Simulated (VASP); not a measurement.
# LiCd3 (P-6m2) in VASP: single point with PBEsol

Aim: the single point of LiCd3 with PBEsol.

All numbers are computed with VASP 6.6.1; they aren't measurements. Logs are shortened: lines on timing, memory, paths and dates and some standing lists are left out, and cuts for length are marked.

### 1 The cell of the first run

It takes space group P-6m2 (No. 187, hexagonal). The conventional cell has a = 3.096 Å, b = 3.096 Å, c = 9.707 Å, α = 90.00°, β = 90.00°, γ = 120.00°. Li (site symmetry -6m2) has 6 Cd at 2.89 Å and 6 Li at 3.10 Å within 3.8 Å. Cd (site symmetry -6m2) has 12 Cd at 3.10 to 3.14 Å within 4.1 Å. Within 3.8 Å of Cd (site symmetry 3m) lie 3 Li at 2.89 Å and 9 Cd at 3.10 to 3.14 Å.

### 2 Single point, PBEsol

The input, POSCAR:

```
LiCd3
1.0
    3.0955340000      0.0000000000      0.0000000000
   -1.5477670000      2.6808110800      0.0000000000
    0.0000000000      0.0000000000      9.7066339300
Li Cd
1 3
Direct
    0.0000000000      0.0000000000      0.0000000000
    0.0000000000      0.0000000000      0.5000000000
    0.6666666700      0.3333333300      0.2345179300
    0.6666666700      0.3333333300      0.7654820700
```

The input, INCAR.step1:

```
  PREC = Accurate
  ENCUT = 520
  EDIFF = 1E-6
  ISMEAR = 1
  SIGMA = 0.15
  LREAL = F
  LASPH = T
  NELM = 60
  ALGO = Normal
  ISIF = 2
  LWAVE = F
  LCHARG = T
  GGA = PS
  NBANDS = 28
```

The input, KPOINTS.step1:

```
regular mesh
0
Gamma
  8 8 3
```

The input, INCAR.step2:

```
  PREC = Accurate
  ENCUT = 520
  EDIFF = 1E-6
  ISMEAR = -5
  SIGMA = 0.15
  LREAL = F
  LASPH = T
  NELM = 60
  ALGO = Normal
  ISIF = 2
  LWAVE = F
  LCHARG = F
  GGA = PS
  LORBIT = 11
  NBANDS = 28
  NEDOS = 1001
  ICHARG = 11
```

The input, KPOINTS.step2:

```
regular mesh
0
Gamma
  12 12 5
```

Potentials or basis: VASP PAW PBE potentials, release 64 (Li_sv, Cd).

Started as:

```sh
$ cat potpaw_PBE.64/Li_sv/POTCAR potpaw_PBE.64/Cd/POTCAR > POTCAR
$ cp INCAR.step1 INCAR
$ cp KPOINTS.step1 KPOINTS
$ mpirun -np 1 vasp_std > vasp.out
$ cp INCAR.step2 INCAR
$ cp KPOINTS.step2 KPOINTS
$ mpirun -np 1 vasp_std > vasp.out
```

OUTCAR:

```text
PREC = Accurate
   ENCUT = 520
   EDIFF = 1E-6
   ISMEAR = -5
   LREAL = F
   LASPH = T
   NELM = 60
   ISIF = 2
   GGA = PS
   LORBIT = 11
   ICHARG = 11

 ion  position               nearest neighbor table
   1  0.000  0.000  0.000-   3 2.89   4 2.89   3 2.89   4 2.89   3 2.89   4 2.89
   2  0.000  0.000  0.500-   3 3.14   4 3.14   3 3.14   4 3.14   3 3.14   4 3.14
   3  0.667  0.333  0.235-   1 2.89   1 2.89   1 2.89   2 3.14   2 3.14   2 3.14
   4  0.667  0.333  0.765-   1 2.89   1 2.89   1 2.89   2 3.14   2 3.14   2 3.14

  LATTYP: Found a hexagonal cell.
 ALAT       =     3.0955340000
 C/A-ratio  =     3.1356896516

  Lattice vectors:

 A1 = (   3.0955340000,   0.0000000000,   0.0000000000)
 A2 = (  -1.5477670000,   2.6808110800,   0.0000000000)
 A3 = (   0.0000000000,   0.0000000000,   9.7066339300)

Analysis of symmetry for initial positions (statically):
=====================================================================
 Subroutine PRICEL returns:
 Original cell was already a primitive cell.

 Routine SETGRP: Setting up the symmetry group for a
 hexagonal supercell.

 Subroutine GETGRP returns: Found 12 space group operations
 (whereof 12 operations were pure point group operations)
 out of a pool of 24 trial point group operations.

The static configuration has the point symmetry D_3h.

Analysis of symmetry for dynamics (positions and initial velocities):
=====================================================================
 Subroutine PRICEL returns:
 Original cell was already a primitive cell.

 Routine SETGRP: Setting up the symmetry group for a
 hexagonal supercell.

 Subroutine GETGRP returns: Found 12 space group operations
 (whereof 12 operations were pure point group operations)
 out of a pool of 24 trial point group operations.

The dynamic configuration has the point symmetry D_3h.

 Subroutine INISYM returns: Found 12 space group operations
 (whereof 12 operations are pure point group operations),
 and found     1 'primitive' translations

----------------------------------------------------------------------------------------

                                     Primitive cell

  volume of cell :      80.5509

  direct lattice vectors                    reciprocal lattice vectors
     3.095534000  0.000000000  0.000000000     0.323046040  0.186510718  0.000000000
    -1.547767000  2.680811080  0.000000000     0.000000000  0.373021436  0.000000000
     0.000000000  0.000000000  9.706633930     0.000000000  0.000000000  0.103022325

  length of vectors
     3.095534000  3.095533998  9.706633930     0.373021436  0.373021436  0.103022325

  position of ions in fractional coordinates (direct lattice)
     0.000000000  0.000000000  0.000000000
     0.000000000  0.000000000  0.500000000
     0.666666670  0.333333330  0.234517930
     0.666666670  0.333333330  0.765482070

  ion indices of the primitive-cell ions
   primitive index   ion index
                 1           1
                 2           2
                 3           3
                 4           4

----------------------------------------------------------------------------------------

 KPOINTS: regular mesh

Automatic generation of k-mesh.
 Grid dimensions read from file:
 generate k-points for:   12   12    5

 Generating k-lattice:

  Cartesian coordinates                     Fractional coordinates (reciprocal lattice)
     0.026920503  0.015542560  0.000000000     0.083333333  0.000000000  0.000000000
     0.000000000  0.031085120  0.000000000     0.000000000  0.083333333  0.000000000
     0.000000000  0.000000000  0.020604465     0.000000000  0.000000000  0.200000000

  Length of vectors
     0.031085120  0.031085120  0.020604465

  Shift w.r.t. Gamma in fractional coordinates (k-lattice)
     0.000000000  0.000000000  0.000000000

 TETIRR: Found    662 inequivalent tetrahedra from     4320

 Subroutine IBZKPT returns following result:
 ===========================================

 Found     57 irreducible k-points:

 Following reciprocal coordinates:
            Coordinates               Weight
  0.000000  0.000000  0.000000      1.000000
  0.083333  0.000000  0.000000      6.000000
  0.166667  0.000000  0.000000      6.000000
  0.250000  0.000000  0.000000      6.000000
  0.333333 -0.000000  0.000000      6.000000
  0.416667 -0.000000  0.000000      6.000000
[... 16 lines left out ...]
  0.250000  0.000000  0.200000     12.000000
  0.333333 -0.000000  0.200000     12.000000
 [... further k-points ...]
   k-points           NKPTS =     57   k-points in BZ     NKDIM =     57   number of bands    NBANDS=     28
   number of dos      NEDOS =   1001   number of ions     NIONS =      4
   total plane-waves  NPLWV =  41472
   dimension x,y,z NGX =    24 NGY =   24 NGZ =   72
   dimension x,y,z NGXF=    48 NGYF=   48 NGZF=  144
   ions per type =               1   3
   NGX,Y,Z   is equivalent  to a cutoff of  12.89, 12.89, 12.33 a.u.
   NGXF,Y,Z  is equivalent  to a cutoff of  25.78, 25.78, 24.66 a.u.
 SYSTEM =  unknown system
   PREC   = accura    normal or accurate (medium, high low for compatibility)
   ISTART =      0    job   : 0-new  1-cont  2-samecut
   ICHARG =     11    charge: 1-file 2-atom 10-const
   ISPIN  =      1    spin polarized calculation?
   LNONCOLLINEAR =      F non collinear calculations
   LSORBIT =      F    spin-orbit coupling
   LASPH  =      T    aspherical Exc in radial PAW
   ENCUT  =  520.0 eV  38.22 Ry    6.18 a.u.   5.76  5.76 18.05*2*pi/ulx,y,z
   NELM   =     60;   NELMIN=  2; NELMDL=  0     # of ELM steps
   EDIFF  = 0.1E-05   stopping-criterion for ELM
   LREAL  =      F    real-space projection
   EDIFFG = 0.1E-04   stopping-criterion for IOM
   NSW    =      0    number of steps for IOM
   IBRION =     -1    ionic relax: 0-MD 1-quasi-New 2-CG
   NFREE  =      0    steps in history (QN), initial steepest desc. (CG)
   ISIF   =      2    stress and relaxation
   ISYM   =      2    0-nonsym 1-usesym 2-fastsym
   POTIM  = 0.5000    time-step for ionic-motion
   TEBEG  =    0.0;   TEEND  =   0.0 temperature during run
   PSTRESS=    0.0 pullay stress
   NELECT =      39.0000    total number of electrons
   NUPDOWN=      -1.0000    fix difference up-down
   EMIN   =  10.00;   EMAX   =-10.00  energy-range for DOS
   EFERMI =   0.00;   METHOD = LEGACY
   ISMEAR =    -5;   SIGMA  =   0.15  broadening in eV -4-tet -1-fermi 0-gaus
   EFERMI_NEDOS =   21; number of points for ismear=-14 and -15
   IALGO  =     38    algorithm
   IMIX   =      4    mixing-type and parameters
     AMIX     =   0.40;   BMIX     =  1.00
     AMIX_MAG =   1.60;   BMIX_MAG =  1.00
  volume/ion in A,a.u.               =      20.14       135.90
  Fermi-wavevector in a.u.,A,eV,Ry     =   1.285502  2.429247 22.483850  1.652516
  Thomas-Fermi vector in A             =   2.417633
   LORBIT       =     11    0 simple, 1 ext, 2 COOP (PROOUT), +10 PAW based schemes
   GGA     = PS    functional components
   LHFCALC =     F    Hartree Fock is set to
   AEXX    =    0.0000 exact exchange contribution
   IVDW    =     0    specifies the selected vdW correction
   LEPSILON=     F    determine dielectric tensor
   LRPA    =     F    only Hartree local field effects (RPA)
 non-spin polarized calculation
 Fermi weights with tetrahedron method with Bloechl corrections
  energy-cutoff  :      520.00
  volume of cell :       80.55
 maximum number of plane-waves:      2190
 NGX is ok and might be reduce to    24

 number of electron      39.0000004 magnetization

 Free energy of the ion-electron system (eV)
  ---------------------------------------------------
  ext. energy  EPLUGINS =         0.00000000
  ---------------------------------------------------
  free energy    TOTEN  =        -6.02891681 eV

  energy without entropy =       -6.02891681  energy(sigma->0) =       -6.02891681

 E-fermi :   2.4349     XC(G=0): -10.5117

 val. band max:        2.4756557731   @ k =   0.3333   0.2500   0.4000
 cond. band min:       2.2472179123   @ k =   0.5000   0.0000   0.0000
 fundamental gap:     -0.2284378608
 Fermi energy:         2.4348741535

 k-point     1 :       0.0000    0.0000    0.0000
  band No.  band energies     occupation
      1     -43.3624      2.00000
      2      -7.0997      2.00000
      3      -6.9280      2.00000
      4      -6.7420      2.00000
      5      -6.5688      2.00000
      6      -6.5688      2.00000
[... 20 lines left out ...]
     27      16.0027      0.00000
     28      16.0982      0.00000

 k-point     2 :       0.0833    0.0000    0.0000
  band No.  band energies     occupation
      1     -43.3617      2.00000
      2      -7.0485      2.00000
      3      -6.8745      2.00000
      4      -6.7106      2.00000
      5      -6.5909      2.00000
      6      -6.5785      2.00000
[... 20 lines left out ...]
     27      14.8088      0.00000
     28      15.3690      0.00000

 k-point     3 :       0.1667    0.0000    0.0000
  band No.  band energies     occupation
      1     -43.3595      2.00000
      2      -6.9628      2.00000
      3      -6.8040      2.00000
      4      -6.6837      2.00000
      5      -6.6307      2.00000
      6      -6.6169      2.00000
[... 20 lines left out ...]
     27      12.5012      0.00000
     28      14.2591      0.00000

 k-point     4 :       0.2500    0.0000    0.0000
  band No.  band energies     occupation
      1     -43.3567      2.00000
      2      -6.9988      2.00000
      3      -6.8708      2.00000
      4      -6.7754      2.00000
      5      -6.6884      2.00000
      6      -6.6381      2.00000
[... 20 lines left out ...]
     27      11.8722      0.00000
     28      13.2390      0.00000

 k-point     5 :       0.3333   -0.0000    0.0000
  band No.  band energies     occupation
      1     -43.3538      2.00000
      2      -7.0995      2.00000
      3      -6.9824      2.00000
      4      -6.9115      2.00000
      5      -6.8526      2.00000
      6      -6.7302      2.00000
[... 20 lines left out ...]
     27      11.5263      0.00000
     28      12.2095      0.00000

 k-point     6 :       0.4167   -0.0000    0.0000
  band No.  band energies     occupation
      1     -43.3517      2.00000
      2      -7.1813      2.00000
      3      -7.0728      2.00000
      4      -7.0117      2.00000
      5      -6.9727      2.00000
      6      -6.8101      2.00000
[... 463 lines left out ...]
      5      -6.5914      2.00000
      6      -6.5783      2.00000
[... 20 lines left out ...]
     27      15.1249      0.00000
     28      15.2301      0.00000

 k-point    22 :       0.1667    0.0000    0.2000
  band No.  band energies     occupation
      1     -43.3595      2.00000
      2      -6.9613      2.00000
      3      -6.8073      2.00000
      4      -6.6813      2.00000
      5      -6.6304      2.00000
      6      -6.6204      2.00000
[... 20 lines left out ...]
     27      12.9047      0.00000
     28      13.8218      0.00000

 k-point    23 :       0.2500    0.0000    0.2000
  band No.  band energies     occupation
      1     -43.3566      2.00000
      2      -6.9978      2.00000
      3      -6.8719      2.00000
      4      -6.7739      2.00000
      5      -6.6931      2.00000
      6      -6.6371      2.00000
[... 20 lines left out ...]
     27      12.6494      0.00000
     28      12.8010      0.00000

 k-point    24 :       0.3333   -0.0000    0.2000
  band No.  band energies     occupation
      1     -43.3538      2.00000
      2      -7.0989      2.00000
      3      -6.9827      2.00000
      4      -6.9091      2.00000
      5      -6.8552      2.00000
      6      -6.7301      2.00000
[... 20 lines left out ...]
     27      10.9694      0.00000
     28      11.7350      0.00000

 [... further k-points ...]

------------------------ aborting loop because EDIFF is reached ----------------------------------------

  FORCE on cell =-STRESS in cart. coord.  units (eV):
  Direction    XX          YY          ZZ          XY          YZ          ZX
  --------------------------------------------------------------------------------------
  -------------------------------------------------------------------------------------
  Total       -0.9343188     -0.9343188     -2.2671961      0.0000000     -0.0000000      0.0000000
  in kB      -18.5838296    -18.5838296    -45.0950866      0.0000000     -0.0000000      0.0000000
  external PRESSURE =     -27.4209153 kB  Pullay stress =       0.0000000 kB

 VOLUME and BASIS-vectors are now :
 -----------------------------------------------------------------------------
  energy-cutoff  :      520.00
  volume of cell :       80.55
      direct lattice vectors                 reciprocal lattice vectors
     3.095534000  0.000000000  0.000000000     0.323046040  0.186510718  0.000000000
    -1.547767000  2.680811080  0.000000000     0.000000000  0.373021436  0.000000000
     0.000000000  0.000000000  9.706633930     0.000000000  0.000000000  0.103022325

 POSITION                                       TOTAL-FORCE (eV/Angst)
 -----------------------------------------------------------------------------------
      0.00000      0.00000      0.00000        -0.000000      0.000000     -0.000000
      0.00000      0.00000      4.85332        -0.000000      0.000000     -0.000000
      1.54777      0.89360      2.27638         0.000000      0.000000      0.035414
      1.54777      0.89360      7.43025         0.000000      0.000000     -0.035414
 -----------------------------------------------------------------------------------
    total drift:                               -0.004404      0.002542      0.000000

  FREE ENERGIE OF THE ION-ELECTRON SYSTEM (eV)
  ---------------------------------------------------
  free  energy   TOTEN  =        -6.0289168087 eV

  energy  without entropy=       -6.0289168087  energy(sigma->0) =       -6.02891681

 total charge

# of ion       s       p       d       tot
------------------------------------------
    1        2.024   0.064   0.000   2.089
    2        0.525   0.299   9.475  10.298
    3        0.546   0.303   9.470  10.319
    4        0.546   0.303   9.470  10.319
--------------------------------------------------
tot          3.640   0.969  28.415  33.024
```

Wall time 2.5 min (1 thread of Intel Xeon 8259CL, shared host); peak memory 0.25 GiB.

Results:

* Valence electrons inside the program's atomic spheres: Li 2.09; Cd 10.30, 10.32 (each value once)

Caveat: the cutoff is under 1.25 times the usual one of these potentials, so pressure, stress and relaxed cells hold a basis-set (Pulay) error; the PAW data sets were made with another functional, which shifts forces and pressure a little; tetrahedron occupations give inexact forces and stress in metals.
